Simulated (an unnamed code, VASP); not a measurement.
**Cross-check of Na3Sb (P6_3/mmc) between VASP and the unnamed code**

One calculation is typed for both programs; each brings its own data sets. How far apart do they land? The cell is taken from a series of runs on this material, whose earlier steps may have relaxed, scaled, displaced or heated it; both programs get it as it stands.

Calculated with the unnamed code; plane waves, with VASP 6.6.1 beside it; HSE06.

## 1. Starting point

The structure is hexagonal, space group P6_3/mmc (No. 194). The conventional cell has a = 5.316 Å, b = 5.316 Å, c = 9.458 Å, α = 90.00°, β = 90.00°, γ = 120.00°. Na has 4 Sb at 3.15 to 3.45 Å and 7 Na at 3.17 to 3.45 Å nearest. Na has 3 Sb at 3.07 Å and 6 Na at 3.45 Å nearest. Nearest to Sb lie 11 Na at 3.07 to 3.45 Å. Farther neighbours are not listed.

As a file:

```cif
data_structure
_symmetry_space_group_name_H-M 'P 1'
_symmetry_Int_Tables_number 1
_cell_length_a 5.3159
_cell_length_b 5.3159
_cell_length_c 9.4584
_cell_angle_alpha 90.000
_cell_angle_beta 90.000
_cell_angle_gamma 120.000
_cell_volume 231.47
loop_
_atom_site_label
_atom_site_type_symbol
_atom_site_fract_x
_atom_site_fract_y
_atom_site_fract_z
_atom_site_occupancy
Na1 Na 0.33333 0.66667 0.91743 1
Na2 Na 0.66667 0.33333 0.41743 1
Na3 Na 0.00000 0.00000 0.25000 1
Na4 Na 0.00000 0.00000 0.75000 1
Na5 Na 0.33333 0.66667 0.58257 1
Na6 Na 0.66667 0.33333 0.08257 1
Sb7 Sb 0.66667 0.33333 0.75000 1
Sb8 Sb 0.33333 0.66667 0.25000 1
```

## 2. The unnamed code: single point, HSE06

The unnamed code runs on its PAW soft_1 files.

A single point takes one fixed geometry, so differences don't come from the geometry; what else differs is listed under the comparison.

Contents of input.yaml:

```yaml
crystal:
  lattice:
    - [5.3158597429, 0.0, 0.0]
    - [-2.6579298715, 4.6036695803, 0.0]
    - [0.0, 0.0, 9.4584499049]
  atoms:
    - { symbol: Na, position: [0.3333333333, 0.6666666667, 0.9174269922] }
    - { symbol: Na, position: [0.6666666667, 0.3333333333, 0.4174269922] }
    - { symbol: Na, position: [0.0, 0.0, 0.25] }
    - { symbol: Na, position: [0.0, 0.0, 0.75] }
    - { symbol: Na, position: [0.3333333333, 0.6666666667, 0.5825730078] }
    - { symbol: Na, position: [0.6666666667, 0.3333333333, 0.0825730078] }
    - { symbol: Sb, position: [0.6666666667, 0.3333333333, 0.75] }
    - { symbol: Sb, position: [0.3333333333, 0.6666666667, 0.25] }
basis:
  ecutwfc: 420
  xc_grid: 2
hamiltonian:
  xc: hse06
  pseudopotentials: { kind: paw, paw: { folder: soft_1 } }
kpoints:
  mp_grid: { grid: [4, 4, 2] }
scf:
  occupations: { method: fermi_dirac, width: 0.01 }
  max_iter: 150
output:
  forces: true
  stress: true
checkpoint:
  write: "../hse06.run"
  compress: false
  write_wavefunctions: false
  write_every: 100000
```

Started as:

```sh
$ dft run input.yaml --threads 8 --pin off --max-ram 15073MiB --backend cpu --events-out ev --progress --plain --runs-dir out
```

Numbers of over 12 decimals in the logs are rounded to 6 here.

Output:

```text
Warning: output.stress: scf.convergence.dr2_threshold = 1e-7 eV (the SCF's general default) is looser than the 8e-10 eV advised for a printed stress (1e-10 eV for each atom of the cell: 8). What an SCF threshold leaves in a stress goes as its square root, and in the free energy as the threshold itself, and one threshold admits the most on a small cell: [figures from the program's tests cut] Set scf.convergence.dr2_threshold to 8e-10 eV or tighter. The threshold is an SCF's pass mark: one that does not reach it within its budget of iterations ends unconverged, or closes short of it on a stop that the run arms, and scf.convergence.dr2_threshold's page says what that costs each kind of run
Warning: output.stress: scf.exx.energy_threshold = 1e-6 eV is looser than the 8e-8 eV advised for a stress under a hybrid functional (1e-8 eV for each atom of the cell: 8). Every SCF of the exchange loop can meet its threshold on dr2 while the loop round them stops early: no threshold on dr2 bounds what that leaves in the stress. Set scf.exx.energy_threshold to 8e-8 eV or tighter. The threshold is the loop's pass mark: a loop that does not reach it within its budget of cycles ends unconverged, and scf.exx.energy_threshold's page has the law
Engine: dft, x86_64-unknown-linux-gnu
Pseudopotentials: kind: paw
Pseudopotential: Na, paw, valence charge 9, recommended cutoff 420 eV (normal), soft_1/Na.paw
Pseudopotential: Sb, paw, valence charge 15, recommended cutoff 420 eV (normal), soft_1/Sb.paw
Functional definition: HSE06
  parameter a = 0.25
  parameter omega = 0.11/bohr
  exchange = pbe_x - a*pbe_x_sr(omega) + a*exact_x_sr(omega)
  correlation = pbe_c
Crystal: 8 atoms, lattice volume = 231.472 Å³
Basis set: ecut = 420 eV, 4513 PW (Γ), exchange–correlation on 72×72×128 points (8 copies of the dense FFT grid, shifted against one another)
Bands: 51, of which v1, the nominal top of the filled ones, is band 42 counted from 1 (41 counted from 0)
Symmetry: 24 space group operations
Space group: P63/mmc (ITA 194), of the structure as read, at distance tolerance 6.1e-5 Å
k-points: 8 of 32
Non-local potential: Na, projectors of the file, l = 0: 3, l = 1: 2, l = 2: 1
Non-local potential: Sb, projectors of the file, l = 0: 2, l = 1: 2, l = 2: 2, l = 3: 1
PAW form: soft (Blöchl's): semilocal exchange-correlation on the pseudo side does not see the compensation charge
PAW frozen core: Na, regenerated for the run's functional, and the local potential with it (the file was generated under x = pbe(κ = 0.804, μ = 0.219515), c = pbe(β = 0.066725))
PAW frozen core: Sb, regenerated for the run's functional, and the local potential with it (the file was generated under x = pbe(κ = 0.804, μ = 0.219515), c = pbe(β = 0.066725))
PAW one-centre angular grid: Na, 110 points (default); XC on 96 Gauss nodes
PAW one-centre angular grid: Sb, 590 points (default); XC on 64 Gauss nodes
Initial density: superposition of atomic densities (chi_scale 0.1, normalization cell, long waves kept (reshape's long-wave potential 0.00 eV rms))
Initial wavefunctions: pseudopotential atomic-orbital guess
Functional: x = pbe(κ = 0.804, μ = 0.219515), c = pbe(β = 0.066725), warm-up for x = pbe(κ = 0.804, μ = 0.219515) + 0.25 (exact − pbe) at short range (hse, ω = 0.207870 Å⁻¹), c = pbe(β = 0.066725); HSE06 as pw.x's `hse` composes it (authors' and Libxc's form: `xc: wpbeh`)
SCF iter   1: F=—  HF=-21892.391270 eV  |F-HF|=—  |Δ(HF+E_count)|=         —  Δρ=4.08e-2  dr2=3.83e0  ethr=1.00e-1  ⟨swp⟩=8.0  Hψ=1135  notcnv=0
preconditioner: auto → none  [insulator: Δε(μ)=0.055 eV  Ē_g=6.198 eV  σ=0.010 eV  W_gap=0.87  n_scr=36 (ndim 8)  ℏωp=9.8 eV  f_vac=0.000  D(μ)=0.98/eV (n_scr^D=2)]
SCF iter   2: F=—  HF=-21891.186522 eV  |F-HF|=—  |Δ(HF+E_count)|=    1.20e0  Δρ=1.06e-2  dr2=4.43e-1  ethr=4.56e-3  ⟨swp⟩=5.4  Hψ=1286  notcnv=0  defer=5
SCF iter   3: F=—  HF=-21891.129750 eV  |F-HF|=—  |Δ(HF+E_count)|=   5.68e-2  Δρ=5.31e-3  dr2=6.07e-2  ethr=5.28e-4  ⟨swp⟩=4.9  Hψ=990  notcnv=0  defer=2
SCF iter   4: F=—  HF=-21891.139394 eV  |F-HF|=—  |Δ(HF+E_count)|=   9.64e-3  Δρ=1.63e-3  dr2=6.67e-3  ethr=7.23e-5  ⟨swp⟩=3.8  Hψ=899  notcnv=0  defer=3
iter 5 solved again at ethr=2.17e-7 eV; its pass at ethr=7.94e-6 eV (dr2=1.82e-4 eV) is discarded
SCF iter   5: F=—  HF=-21891.140217 eV  |F-HF|=—  |Δ(HF+E_count)|=   8.24e-4  Δρ=2.01e-4  dr2=1.85e-4  ethr=2.17e-7  ⟨swp⟩=4.1  Hψ=2029  notcnv=0  defer=1
SCF iter   6: F=-21891.140228 eV  HF=-21891.140228 eV  |F-HF|=2.60e-7  |Δ(HF+E_count)|=   1.06e-5  Δρ=5.63e-5  dr2=7.16e-6  ethr=2.17e-7  ⟨swp⟩=3.1  Hψ=814  notcnv=0  defer=1
SCF 1 stopped early in 6 iterations: F = -21891.140228 eV  dr2 = 7.16e-6
  greatest PAW one-centre occupation: 0.999 electrons in one spin orbital (limit 2), on the Na atom at site 3 (counted from 0), in its partial waves of l = 0
Initial density: handed on by an earlier stage of this run
Initial wavefunctions: those handed on with the density
Functional: x = pbe(κ = 0.804, μ = 0.219515) + 0.25 (exact − pbe) at short range (hse, ω = 0.207870 Å⁻¹), c = pbe(β = 0.066725); HSE06 as pw.x's `hse` composes it (authors' and Libxc's form: `xc: wpbeh`)
Exchange kernel: α = 0.2500, screened, ω = 0.2079 Å⁻¹, Wigner–Seitz truncation, v(0) = 1045.2223 eV·Å³, q-mesh 4×4×2, nearest image of the exchange supercell L = 18.92 Å, pair-density grid 24×24×40, without the augmentation charges, whose exchange is taken in its separable form by FFT convolution over the k-point mesh (sized by the pseudopotential files, 32×32×64 at the most), smooth part of the exact exchange by density-matrix convolution
Frozen-core exchange: fock
SCF iter   1: F=—  HF=-21901.007522 eV  |F-HF|=—  |Δ(HF+E_count)|=         —  Δρ=5.24e-3  dr2=4.11e-2  ethr=8.53e-8  ⟨swp⟩=10.1  Hψ=2198  notcnv=0
preconditioner: auto → none  [insulator: Δε(μ)=0.998 eV  Ē_g=7.373 eV  σ=0.010 eV  W_gap=1.00  n_scr=36 (ndim 8)  ℏωp=9.8 eV  f_vac=0.080  D(μ)=0.00/eV (n_scr^D=0)]
SCF iter   2: F=—  HF=-21900.988107 eV  |F-HF|=—  |Δ(HF+E_count)|=   1.94e-2  Δρ=9.05e-4  dr2=2.24e-3  ethr=8.53e-8  ⟨swp⟩=5.0  Hψ=1633  notcnv=0
SCF iter   3: F=—  HF=-21900.999953 eV  |F-HF|=—  |Δ(HF+E_count)|=   1.18e-2  Δρ=5.71e-4  dr2=4.20e-4  ethr=8.53e-8  ⟨swp⟩=5.0  Hψ=1584  notcnv=0
SCF iter   4: F=—  HF=-21900.999807 eV  |F-HF|=—  |Δ(HF+E_count)|=   1.46e-4  Δρ=9.24e-5  dr2=3.24e-5  ethr=8.53e-8  ⟨swp⟩=4.0  Hψ=1028  notcnv=0
SCF iter   5: F=—  HF=-21900.999941 eV  |F-HF|=—  |Δ(HF+E_count)|=   1.34e-4  Δρ=3.77e-5  dr2=6.59e-6  ethr=1.46e-8  ⟨swp⟩=4.1  Hψ=1110  notcnv=0
SCF iter   6: F=-21900.999935 eV  HF=-21900.999939 eV  |F-HF|=3.88e-6  |Δ(HF+E_count)|=   1.34e-6  Δρ=4.57e-6  dr2=1.10e-6  ethr=6.59e-9  ⟨swp⟩=3.0  Hψ=797  notcnv=0
SCF 2 stopped early in 6 iterations: F = -21900.999935 eV  dr2 = 1.10e-6
  Residual-converged pass: ⟨swp⟩=4.0  Hψ=1144  notcnv=0  max |occ|·‖R‖ = 3.1e-6 eV (tolerance 6.7e-6 eV)  dr2=1.09e-6  dr2_onsite=1.44e-8  max |Δocc| = 0.0e0
hybrid outer 1: dexx = +1.310e-2 eV, tail = 7.82e-5 eV
Exchange kernel: α = 0.2500, screened, ω = 0.2079 Å⁻¹, Wigner–Seitz truncation, v(0) = 1045.2223 eV·Å³, q-mesh 4×4×2, nearest image of the exchange supercell L = 18.92 Å, pair-density grid 24×24×40, without the augmentation charges, whose exchange is taken in its separable form by FFT convolution over the k-point mesh (sized by the pseudopotential files, 32×32×64 at the most), smooth part of the exact exchange by density-matrix convolution
Frozen-core exchange: fock
SCF iter   1: F=—  HF=-21900.999352 eV  |F-HF|=—  |Δ(HF+E_count)|=         —  Δρ=7.42e-5  dr2=7.80e-6  ethr=4.66e-7  ⟨swp⟩=4.4  Hψ=858  notcnv=0
preconditioner: auto → none  [insulator: Δε(μ)=1.022 eV  Ē_g=7.358 eV  σ=0.010 eV  W_gap=1.00  n_scr=36 (ndim 8)  ℏωp=9.8 eV  f_vac=0.090  D(μ)=0.00/eV (n_scr^D=0)]
SCF iter   2: F=—  HF=-21900.999351 eV  |F-HF|=—  |Δ(HF+E_count)|=   1.78e-6  Δρ=7.98e-6  dr2=3.21e-7  ethr=7.63e-9  ⟨swp⟩=4.0  Hψ=1156  notcnv=0
SCF iter   3: F=—  HF=-21900.999351 eV  |F-HF|=—  |Δ(HF+E_count)|=   5.96e-7  Δρ=6.77e-6  dr2=1.05e-7  ethr=2.43e-10  ⟨swp⟩=3.8  Hψ=1014  notcnv=0  defer=1
SCF iter   4: F=-21900.999351 eV  HF=-21900.999351 eV  |F-HF|=9.50e-10  |Δ(HF+E_count)|=   3.77e-8  Δρ=1.27e-6  dr2=1.68e-9  ethr=1.11e-10  ⟨swp⟩=3.5  Hψ=1050  notcnv=0
SCF 3 converged in 4 iterations: F = -21900.999351 eV  dr2 = 1.68e-9
  Residual-converged pass: ⟨swp⟩=4.0  Hψ=1054  notcnv=0  max |occ|·‖R‖ = 8.8e-7 eV (tolerance 8.9e-7 eV)  dr2=1.65e-9  dr2_onsite=3.58e-10  max |Δocc| = 0.0e0
hybrid outer 2: dexx = +5.861e-7 eV, tail = 1.51e-8 eV, Δε = 3.27e-3 eV (about 8.26e-5 eV left of the loop's levels), ΔF = 8.29e-4 eV/Å (tail 2.57e-4)
hybrid SCF converged: 2 outer / 10 inner (+6 warm-up), last move |dexx| = 5.86e-7 eV, tail = 1.51e-8 eV
Stability not checked: this state was not tested for a lower state beside it, because the functional holds exact exchange (a hybrid, or Hartree-Fock), whose exchange loop this test does not read (fock_operator; see scf.lower_state_search)
Free energy (F): -21900.999351 eV
Frozen-core exchange: fock
Harris-Foulkes:  -21900.999351 eV  (|F-HF|=9.50e-10)
Internal energy: -21900.999351 eV  (E = F + TS)
E sigma→0 (E₀):  -21900.999351 eV
Fermi energy:    3.940051 eV
--- Per-component energies (eV) ---
  E_band       = -1979.873997
  E_kinetic    = 1009.654965
  E_local      = -12721.385683  (includes V_loc(G=0)·N_el)
  E_nonlocal   = 2451.665999
  E_hartree    = 4650.886451
  E_xc         = -338.479209
  E_vxc        = -373.711013  (∫ρ·V_xc dr)
  E_exx        = -338.021748  (= α·E_x^exact, valence–valence)
  E_paw        = -10606.591668  (= ΣΔE_a)
  E_vpaw       = -971.827168  (= ΣTr[D̂ρ^β])
  E_aug_tail   = 0.000296  (compensation charges beyond the density's cutoff)
  E_ewald      = -6008.575907
  E_core_change = -0.152837  (= ΣΔE_core)
  E_smearing   = -0.000000  (= −TS)
  E_closure    = -0.000013  (closes the sum)
  Σ components = -21900.999351   (vs F -21900.999351, Δ=0.00e0)
--- Forces (eV/Å), atoms counted from 1 ---
  atom   1  Na     0.00000000    -0.00000000    -0.01194237
  atom   2  Na    -0.00000000     0.00000000    -0.01194237
  atom   3  Na     0.00000000    -0.00000000    -0.00000000
  atom   4  Na    -0.00000000     0.00000000     0.00000000
  atom   5  Na    -0.00000000    -0.00000000     0.01194237
  atom   6  Na     0.00000000     0.00000000     0.01194237
  atom   7  Sb    -0.00000000    -0.00000000     0.00000000
  atom   8  Sb     0.00000000     0.00000000    -0.00000000
  max |Σ_I F_I| component: 8.96e-18 eV/Å
--- Stress (GPa, compression-positive) ---
        0.251114       0.000000      -0.000000
        0.000000       0.251114       0.000000
       -0.000000       0.000000       0.139499
  P = ⅓ Tr σ = 0.2139 GPa (2.139 kbar)
--- Band table (eV; the first three rows and the last of 8) ---
  k-point 0: bands = [... 38 lower, 3.2442, 3.2442, 3.4259, 3.4259, 4.4472, 6.0361]
  k-point 1: bands = [... 38 lower, 3.3333, 3.3333, 3.3333, 3.3333, 5.8098, 5.8098]
  k-point 2: bands = [... 38 lower, 2.1289, 2.9013, 3.1086, 3.2579, 5.7117, 6.5464]
  k-point 7: bands = [... 38 lower, 2.1638, 2.1638, 2.7949, 2.7949, 6.0673, 6.0673]
  guard bands above this table: 7 of the run's 51 bands. The solve was not asked for them (output.publish_guard_bands: true or output.eigenvalues: true publishes all)
```

It took 27 s on 8 threads of AMD EPYC 7B13 (Zen 3), shared host; peak memory 2.8 GiB.

Reading the cycles: dr2 is the Hartree energy of the density residual (eV), the measure of convergence; HF is the Harris–Foulkes estimate of the energy, which meets the free energy F at convergence.

The run ends at a pressure of 0.21 GPa, with forces up to 0.012 eV/Å.

(Part 1 of 2 ends here.)

[Lines on the potential files, build, host, timing and source positions are cut from VASP's logs without a mark.]

[Logs are printed without paths, hosts, clocks, repeated set-up lines and the standing remarks that a program may print on its own settings, such as how far it seeks lower states.]

[Hosts, paths, dates, database ids (printed as entryN), source tags and the programs' standing remarks are cut or masked in the printed files.]

[VASP runs that did not converge can be left out without a line of their own.]
